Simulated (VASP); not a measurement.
# ZrSe3 with PBEsol: from relaxation to properties, part 2 of 7

Wanted: the relaxed cell of ZrSe3 and its properties. The start is a cell from a database of measured crystal structures.

VASP 6.6.1; PBEsol; plane waves and PAW (Zr_sv, Se).

Still holding for the runs below: The gap is under twice the smearing width, so the edge states are partly filled and the run can't tell a small gap from a semimetal.

So far, gap on the k-mesh (eV): step 2 (full relaxation (PBEsol)) 0.0472.

### Step 3. Second relaxation

The basis stayed that of the start cell while the cell moved. A rerun from the cell reached resets it; the error of the finite cutoff stays.

Input file INCAR:

```
SYSTEM = ZrSe3
PREC = Accurate
ENCUT = 400
EDIFF = 1E-06
NELM = 100
ISMEAR = 0
SIGMA = 0.05
LREAL = .FALSE.
ALGO = Normal
GGA = PS
NBANDS = 38
LASPH = .TRUE.
LORBIT = 11
LWAVE = .FALSE.
LCHARG = .FALSE.
KPAR = 4
IBRION = 2
NSW = 60
ISIF = 3
EDIFFG = -0.01
```

Input file POSCAR:

```
ZrSe3
1.0
    5.3770615944      0.0000000000      0.0014213596
    0.0000000000      3.7275229359      0.0000000000
   -1.2192525471      0.0000000000      9.3500413256
Zr Se
2 6
Direct
    0.2855363512      0.2500000000      0.6572400187
    0.7144636488      0.7500000000      0.3427599813
    0.7630953288      0.2500000000      0.5561064748
    0.2369046712      0.7500000000      0.4438935252
    0.4515399475      0.2500000000      0.1749016445
    0.5484600525      0.7500000000      0.8250983555
    0.8931627708      0.2500000000      0.1697331022
    0.1068372292      0.7500000000      0.8302668978
```

Input file KPOINTS:

```
Automatic mesh
0
Gamma
4 5 2
0 0 0
```

Potentials, in the order of the species: Zr_sv and Se (PBE family, release 64).

The run is started by

```console
$ mpirun -np 4 vasp_std
```

Log:

```text
[banner, memory and clock lines left out]
running    4 mpi-ranks, on    1 nodes
 distrk:  each k-point on    1 cores,    4 groups
 distr:  one band on    1 cores,    1 groups

 POSCAR found type information on POSCAR ZrSe
 POSCAR found :  2 types and       8 ions
 [... a notice as in an earlier step ...]

 LDA part: xc-table for (Slater+PW92), standard interpolation
 POSCAR, INCAR and KPOINTS ok, starting setup
 FFT: planning ... GRIDC
 FFT: planning ... GRID_SOFT
 FFT: planning ... GRID
 WAVECAR not read
 entering main loop
       N       E                     dE             d eps       ncg     rms          rms(c)
DAV:   1     0.405439717414E+03    0.40544E+03   -0.24778E+04  1368   0.117E+03
DAV:   2    -0.156988611291E+02   -0.42114E+03   -0.41027E+03  1672   0.303E+02
DAV:   3    -0.500387873919E+02   -0.34340E+02   -0.33945E+02  1976   0.760E+01
DAV:   4    -0.524969665837E+02   -0.24582E+01   -0.24532E+01  2216   0.168E+01
DAV:   5    -0.525926022173E+02   -0.95636E-01   -0.95626E-01  1860   0.242E+00    0.211E+01
DAV:   6    -0.501385272402E+02    0.24541E+01   -0.78546E+00  1586   0.117E+01    0.885E+00
DAV:   7    -0.499485434646E+02    0.18998E+00   -0.11392E+00  2024   0.430E+00    0.345E+00
DAV:   8    -0.499417716987E+02    0.67718E-02   -0.18046E-01  1712   0.177E+00    0.901E-01
DAV:   9    -0.499389311097E+02    0.28406E-02   -0.28458E-02  1800   0.776E-01    0.317E-01
DAV:  10    -0.499385106972E+02    0.42041E-03   -0.62234E-03  1834   0.376E-01    0.151E-01
DAV:  11    -0.499385468971E+02   -0.36200E-04   -0.75768E-04  1656   0.116E-01    0.583E-02
DAV:  12    -0.499385739331E+02   -0.27036E-04   -0.15180E-04  1788   0.576E-02    0.315E-02
DAV:  13    -0.499385723025E+02    0.16306E-05   -0.12116E-05  1912   0.187E-02    0.974E-03
DAV:  14    -0.499385750725E+02   -0.27700E-05   -0.63127E-06  1436   0.123E-02    0.433E-03
DAV:  15    -0.499385750662E+02    0.63164E-08   -0.74336E-07  1008   0.381E-03
   1 F= -.49938575E+02 E0= -.49937712E+02  d E =-.499386E+02
 curvature:   0.00 expect dE= 0.000E+00 dE for cont linesearch  0.000E+00
 trial: gam= 0.00000 g(F)=  0.781E-05 g(S)=  0.418E-05 ort = 0.000E+00 (trialstep = 0.100E+01)
 search vector abs. value=  0.120E-04
 reached required accuracy - stopping structural energy minimisation
```

It took 27 s on 4 MPI ranks of AMD EPYC 7R32 (Zen 2), shared host; peak memory 0.94 GiB.

OUTCAR, selected parts (step 3):

```text
  LATTYP: Found a simple monoclinic cell.
 ALAT       =     5.3770617823
 B/A-ratio  =     0.6932267262
 C/A-ratio  =     1.7535974738
 COS(beta)  =    -0.1290438939

 Found     18 irreducible k-points:

   ENCUT  =  400.0 eV  29.40 Ry    5.42 a.u.   8.77  6.08 15.38*2*pi/ulx,y,z

   NELECT =      60.0000    total number of electrons

 E-fermi :   4.8930

 k-point     1 :       0.0000    0.0000    0.0000
  band No.  band energies     occupation
    ...
     26       4.0387      2.00000
     27       4.0823      2.00000
     28       4.1557      2.00000
     29       4.6286      2.00000
     30       4.8804      1.27753
     31       5.4762      0.00000
     32       5.8303      0.00000
     33       7.5018      0.00000
     34       7.6786      0.00000
     35       7.9063      0.00000
    ...

 k-point     2 :       0.2500    0.0000   -0.0000
  band No.  band energies     occupation
    ...
     26       3.6047      2.00000
     27       4.1993      2.00000
     28       4.2561      2.00000
     29       4.4085      2.00000
     30       4.7846      1.99781
     31       5.6654      0.00000
     32       5.9115      0.00000
     33       6.5970      0.00000
     34       6.8650      0.00000
     35       7.1949      0.00000
    ...

  Total       -0.0046884     -0.0098022      0.0227039      0.0000000      0.0000000      0.0054287
  in kB       -0.0400810     -0.0837990      0.1940960      0.0000000      0.0000000      0.0464102
  external PRESSURE =       0.0234053 kB  Pullay stress =       0.0000000 kB

 POSITION                                       TOTAL-FORCE (eV/Angst)
 -----------------------------------------------------------------------------------
      0.73400      0.93188      6.14563        -0.001097      0.000000      0.004207
      3.42380      2.79564      3.20584         0.001097      0.000000     -0.004207
      3.42518      0.93188      5.20070         0.001006     -0.000000     -0.004814
      0.73263      2.79564      4.15076        -0.001006      0.000000      0.004814
      2.21471      0.93188      1.63598        -0.002166      0.000000      0.002356
      1.94310      2.79564      7.71548         0.002166      0.000000     -0.002356
      4.59564      0.93188      1.58828         0.005207      0.000000     -0.000719
     -0.43783      2.79564      7.76318        -0.005207      0.000000      0.000719
 -----------------------------------------------------------------------------------
    total drift:                                0.000000     -0.000000      0.000000

  FREE ENERGIE OF THE ION-ELECTRON SYSTEM (eV)
  ---------------------------------------------------
  free  energy   TOTEN  =       -49.9385750662 eV

  energy  without entropy=      -49.9368497376  energy(sigma->0) =      -49.93771240

[... 7 parts as in an earlier step ...]

[... 7 further parts left out ...]
```

CONTCAR:

```
ZrSe3
   1.00000000000000
     5.3770615943999998    0.0000000000000000    0.0014213596000000
     0.0000000000000000    3.7275229359000002    0.0000000000000000
    -1.2192525471000000    0.0000000000000000    9.3500413255999995
  Zr              Se
     2     6
Direct
     0.2855363512000011    0.2500000000000000    0.6572400187000014
     0.7144636487999989    0.7500000000000000    0.3427599812999986
     0.7630953287999986    0.2500000000000000    0.5561064748000035
     0.2369046712000014    0.7500000000000000    0.4438935251999965
     0.4515399475000024    0.2500000000000000    0.1749016444999967
     0.5484600524999976    0.7500000000000000    0.8250983555000033
     0.8931627707999965    0.2500000000000000    0.1697331021999986
     0.1068372292000035    0.7500000000000000    0.8302668978000014
```

Little changed from the start: no atom moved by 0.005 Å and no cell edge by 0.1 %.

Numbers from this step:

- pressure: 0.002341 GPa
- SCF cycles over all ionic steps: 15
- gap on the k-mesh: 0.04710 eV
- least direct gap on the k-mesh: 0.4737 eV

It ends with a largest force of 0.005 eV/Å and a pressure of 0.00 GPa. The volume moved by under 0.01 %: the run met its threshold at the first step.

### Step 4. Single point with fields (PBEsol)

The relaxed cell gets a fresh self-consistent run, on a basis set for its own volume, to fix the density and to check the remaining stress.

Changes to INCAR since step 3:

```diff
@@ -14,7 +14,5 @@
 LWAVE = .FALSE.
-LCHARG = .FALSE.
-KPAR = 4
-IBRION = 2
-NSW = 60
-ISIF = 3
-EDIFFG = -0.01
+LCHARG = .TRUE.
+ISIF = 2
+LELF = .TRUE.
+LVHAR = .TRUE.
```

POSCAR is that of step 3.

KPOINTS is that of step 3.

The run is started by

```console
$ mpirun -np 4 vasp_std
```

Log:

```text
[banner, memory and clock lines left out]
running    4 mpi-ranks, on    1 nodes
 distrk:  each k-point on    4 cores,    1 groups
 distr:  one band on    1 cores,    4 groups

 POSCAR found type information on POSCAR ZrSe
 POSCAR found :  2 types and       8 ions
 [... a notice as in an earlier step ...]

 LDA part: xc-table for (Slater+PW92), standard interpolation
|                                                                             |
|           W    W    AA    RRRRR   N    N  II  N    N   GGGG   !!!           |
|           W    W   A  A   R    R  NN   N  II  NN   N  G    G  !!!           |
|           W    W  A    A  R    R  N N  N  II  N N  N  G       !!!           |
|           W WW W  AAAAAA  RRRRR   N  N N  II  N  N N  G  GGG   !            |
|           WW  WW  A    A  R   R   N   NN  II  N   NN  G    G                |
|           W    W  A    A  R    R  N    N  II  N    N   GGGG   !!!           |
|                                                                             |
|     The number of bands has been changed from the values supplied in        |
|     The orbitals not found in the WAVECAR file will be initialized with     |
|     random numbers, which is usually adequate. For correlated               |
|     calculations, however, you should redo the groundstate calculation.     |
|     I found NBANDS = 38. Now, NBANDS = 40.                                  |
|                                                                             |

 POSCAR, INCAR and KPOINTS ok, starting setup
 FFT: planning ... GRIDC
 FFT: planning ... GRID_SOFT
 FFT: planning ... GRID
 WAVECAR not read
 entering main loop
       N       E                     dE             d eps       ncg     rms          rms(c)
DAV:   1     0.384851973150E+03    0.38485E+03   -0.24563E+04  1488   0.111E+03
DAV:   2    -0.185895094797E+02   -0.40344E+03   -0.39101E+03  1776   0.287E+02
DAV:   3    -0.502807256570E+02   -0.31691E+02   -0.31353E+02  2048   0.698E+01
DAV:   4    -0.525206052325E+02   -0.22399E+01   -0.22335E+01  2304   0.152E+01
DAV:   5    -0.525929721714E+02   -0.72367E-01   -0.72363E-01  1928   0.216E+00    0.211E+01
DAV:   6    -0.501411199117E+02    0.24519E+01   -0.62519E+00  1704   0.111E+01    0.880E+00
DAV:   7    -0.499499420145E+02    0.19118E+00   -0.10695E+00  2088   0.410E+00    0.350E+00
DAV:   8    -0.499418003838E+02    0.81416E-02   -0.18008E-01  1824   0.171E+00    0.939E-01
DAV:   9    -0.499389025863E+02    0.28978E-02   -0.25491E-02  1896   0.737E-01    0.312E-01
DAV:  10    -0.499385145209E+02    0.38807E-03   -0.51161E-03  1960   0.346E-01    0.152E-01
DAV:  11    -0.499385479122E+02   -0.33391E-04   -0.66005E-04  1736   0.112E-01    0.527E-02
DAV:  12    -0.499385726494E+02   -0.24737E-04   -0.13348E-04  1848   0.504E-02    0.287E-02
DAV:  13    -0.499385723217E+02    0.32762E-06   -0.10741E-05  2096   0.164E-02    0.937E-03
DAV:  14    -0.499385751526E+02   -0.28309E-05   -0.53697E-06  1600   0.117E-02    0.391E-03
DAV:  15    -0.499385751158E+02    0.36821E-07   -0.61798E-07  1128   0.331E-03
   1 F= -.49938575E+02 E0= -.49937713E+02  d E =-.172519E-02
```

Elapsed: 27 s, on 4 MPI ranks; peak memory 0.54 GiB; 1.8 min of CPU time.

Parts of OUTCAR (step 4):

```text
 Found     18 irreducible k-points:

   k-points           NKPTS =     18   k-points in BZ     NKDIM =     18   number of bands    NBANDS=     40

   NELECT =      60.0000    total number of electrons

 E-fermi :   4.8929

 k-point     1 :       0.0000    0.0000    0.0000
  band No.  band energies     occupation
    ...
     26       4.0387      2.00000
     27       4.0823      2.00000
     28       4.1557      2.00000
     29       4.6286      2.00000
     30       4.8804      1.27763
     31       5.4762      0.00000
     32       5.8303      0.00000
     33       7.5018      0.00000
     34       7.6786      0.00000
     35       7.9063      0.00000
    ...

 k-point     4 :       0.0000    0.2000    0.0000
  band No.  band energies     occupation
    ...
     26       3.4815      2.00000
     27       3.6980      2.00000
     28       3.8226      2.00000
     29       3.8264      2.00000
     30       4.0046      2.00000
     31       6.2678      0.00000
     32       6.5920      0.00000
     33       7.5617      0.00000
     34       7.6570      0.00000
     35       7.7986      0.00000
    ...

  Total       -0.0045510     -0.0095742      0.0228877      0.0000000      0.0000000      0.0054150
  in kB       -0.0389068     -0.0818505      0.1956677      0.0000000      0.0000000      0.0462930
  external PRESSURE =       0.0249702 kB  Pullay stress =       0.0000000 kB

 POSITION                                       TOTAL-FORCE (eV/Angst)
 -----------------------------------------------------------------------------------
      0.73400      0.93188      6.14563        -0.001097     -0.000000      0.004345
      3.42380      2.79564      3.20584         0.001097     -0.000000     -0.004345
      3.42518      0.93188      5.20070         0.001009      0.000000     -0.004878
      0.73263      2.79564      4.15076        -0.001009     -0.000000      0.004878
      2.21471      0.93188      1.63598        -0.002191     -0.000000      0.002312
      1.94310      2.79564      7.71548         0.002191     -0.000000     -0.002312
      4.59564      0.93188      1.58828         0.005237     -0.000000     -0.000759
     -0.43783      2.79564      7.76318        -0.005237     -0.000000      0.000759
 -----------------------------------------------------------------------------------
    total drift:                                0.000000     -0.000000      0.000000

  FREE ENERGIE OF THE ION-ELECTRON SYSTEM (eV)
  ---------------------------------------------------
  free  energy   TOTEN  =       -49.9385751158 eV

  energy  without entropy=      -49.9368499252  energy(sigma->0) =      -49.93771252

[... 12 parts as in an earlier step ...]

[... 2 further parts left out ...]
```

This step gave:

- SCF cycles: 15
- bands: 40
- pressure: 0.002497 GPa
- least direct gap on the k-mesh: 0.4738 eV

Valence electrons inside each PAW sphere by angular momentum. Sphere charges, by row:

| atom | s (e) | p (e) | d (e) | tot (e) |
| --- | --- | --- | --- | --- |
| Zr1 | 2.155 | 5.992 | 1.561 | 9.707 |
| Zr2 | 2.155 | 5.992 | 1.561 | 9.707 |
| Se3 | 1.446 | 2.412 | 0.032 | 3.89 |
| Se4 | 1.446 | 2.412 | 0.032 | 3.89 |
| Se5 | 1.49 | 2.284 | 0.049 | 3.823 |
| Se6 | 1.49 | 2.284 | 0.049 | 3.823 |
| Se7 | 1.491 | 2.278 | 0.048 | 3.817 |
| Se8 | 1.491 | 2.278 | 0.048 | 3.817 |

Valence density in the ac plane at fractional y = 0.250, with atoms of Zr and Se within 0.2 Å of it. It is the smooth field of the valence electrons, not physical close to the nuclei.

Values in e/Å³, 24 rows by 15 columns, each cell a mean:
```
 0.0  0.0  0.0  0.0  0.0  0.0  0.0  0.0  0.0  0.0  0.0  0.0  0.0  0.0  0.0
 0.0  0.0  0.0  0.0  0.0  0.0  0.0  0.0  0.0  0.0  0.0  0.0  0.0  0.0  0.0
 0.0  0.0  0.1  0.1  0.0  0.0  0.0  0.0  0.1  0.0  0.0  0.0  0.0  0.0  0.0
 0.1  0.1  0.1  0.1  0.1  0.1  0.1  0.1  0.1  0.1  0.0  0.0  0.0  0.0  0.0
 0.1  0.1  0.1  0.1  0.1  0.1  0.1  0.1  0.1  0.1  0.0  0.0  0.0  0.0  0.0
 0.1  0.1  0.2  0.4  0.6  0.6  0.3  0.2  0.1  0.1  0.1  0.0  0.0  0.0  0.1
 0.1  0.2  0.6  1.8  2.9  2.5  1.1  0.3  0.1  0.1  0.1  0.1  0.1  0.1  0.1
 0.2  0.3  1.5  3.9  5.3  4.5  2.0  0.5  0.2  0.2  0.3  0.3  0.3  0.3  0.2
 0.3  0.5  1.8  4.2  5.2  4.2  1.7  0.4  0.3  0.4  0.6  0.8  0.8  0.6  0.4
 0.3  0.3  1.0  2.2  2.8  1.8  0.7  0.3  0.4  0.7  0.8  0.5  0.6  0.8  0.6
 0.3  0.2  0.3  0.5  0.6  0.4  0.2  0.2  0.4  0.8  0.6 -0.1  0.3  0.8  0.6
 0.2  0.1  0.1  0.1  0.1  0.1  0.1  0.2  0.3  0.6  0.8  0.6  0.7  0.7  0.4
 0.1  0.1  0.1  0.1  0.1  0.1  0.1  0.1  0.2  0.4  0.7  0.8  0.6  0.4  0.2
 0.1  0.1  0.1  0.1  0.1  0.1  0.1  0.1  0.1  0.2  0.3  0.4  0.3  0.2  0.1
 0.1  0.0  0.1  0.1  0.1  0.1  0.1  0.1  0.1  0.1  0.2  0.2  0.1  0.1  0.1
 0.1  0.1  0.0  0.0  0.0  0.1  0.1  0.1  0.1  0.1  0.1  0.1  0.1  0.1  0.1
 0.2  0.1  0.1  0.1  0.1  0.2  0.3  0.3  0.3  0.2  0.2  0.2  0.3  0.3  0.3
 0.4  0.2  0.1  0.1  0.2  0.4  0.7  0.8  0.7  0.4  0.3  0.4  0.6  0.7  0.7
 0.7  0.4  0.2  0.2  0.4  0.7  0.7  0.6  0.8  0.6  0.5  0.6  0.8  0.7  0.7
 0.7  0.4  0.2  0.2  0.5  0.7  0.2  0.0  0.6  0.7  0.6  0.7  0.5  0.0  0.3
 0.7  0.4  0.2  0.2  0.5  0.8  0.6  0.6  0.7  0.6  0.5  0.7  0.6  0.4  0.7
 0.4  0.2  0.1  0.2  0.4  0.7  0.8  0.7  0.5  0.3  0.3  0.5  0.7  0.8  0.8
 0.2  0.1  0.1  0.1  0.2  0.3  0.3  0.3  0.2  0.1  0.1  0.2  0.3  0.4  0.3
 0.1  0.0  0.0  0.0  0.1  0.1  0.1  0.1  0.1  0.0  0.1  0.1  0.1  0.1  0.1
```
Columns run along a (5.4 Å), rows up along c (9.4 Å). Atoms in or near the plane, at fractional coordinates: Zr at (0.29, 0.66), Se at (0.76, 0.56), Se at (0.45, 0.17), Se at (0.89, 0.17).

ELF in the ac plane at fractional y = 0.250, with atoms of Zr and Se within 0.2 Å of it. It is the smooth field of the valence electrons, not physical close to the nuclei.

Ten even steps from '0' (0.01) to '9' (0.93), each cell a mean:
```
000000000000010
000000000000000
000000000000000
011100011000000
011000011100000
011233111000000
003788510123321
116878721478875
427878724899998
525787427997899
511231138974688
310000036887787
101111014789874
000110002578741
000000001233210
100000233211233
620014787523577
851147998645799
862268877656778
873488656767557
972499877777779
951499998657999
720279986336999
200024531013565
```
Columns run along a (5.4 Å), rows up along c (9.4 Å). Atoms in or near the plane, at fractional coordinates: Zr at (0.29, 0.66), Se at (0.76, 0.56), Se at (0.45, 0.17), Se at (0.89, 0.17).

Electrostatic potential energy in the ac plane at fractional y = 0.250, with atoms of Zr and Se within 0.2 Å of it. With pseudopotentials it is smooth inside the atoms' cores, unlike the true potential.

Ten even steps from '0' (-51 eV) to '9' (5 eV), each cell a mean:
```
999999999999999
999999999999999
999999999999999
999999999999999
999888899999999
998655789999999
985100379999999
972000168998899
861000168863368
873001588611127
987656898415217
999889998500048
999999999854689
999999999998999
999999999999999
999999999999999
999999999999999
789997546888755
379982001686100
179860440573142
389961111783020
899986347887324
999999899999889
999999999999999
```
Columns run along a (5.4 Å; values clipped at the 3rd and 97th percentile), rows up along c (9.4 Å). Atoms in or near the plane, at fractional coordinates: Zr at (0.29, 0.66), Se at (0.76, 0.56), Se at (0.45, 0.17), Se at (0.89, 0.17).

In this run the pressure is 0.00 GPa, small enough to go on.

(Continued in part 3 of 7.)

[Lines on the potential files, build, host, timing and source positions are cut from VASP's logs without a mark.]

[Logs are printed without paths, hosts, clocks, repeated set-up lines and the standing remarks that a program may print on its own settings, such as how far it seeks lower states.]

[Hosts, paths, dates, database ids (printed as entryN), source tags and the programs' standing remarks are cut or masked in the printed files.]

[A measured line is paired with the nearest computed mode of its activity, which favours agreement.]

[In band tables of VASP the shares of atoms and orbitals are scaled to a sum of 1 inside the atoms' spheres.]
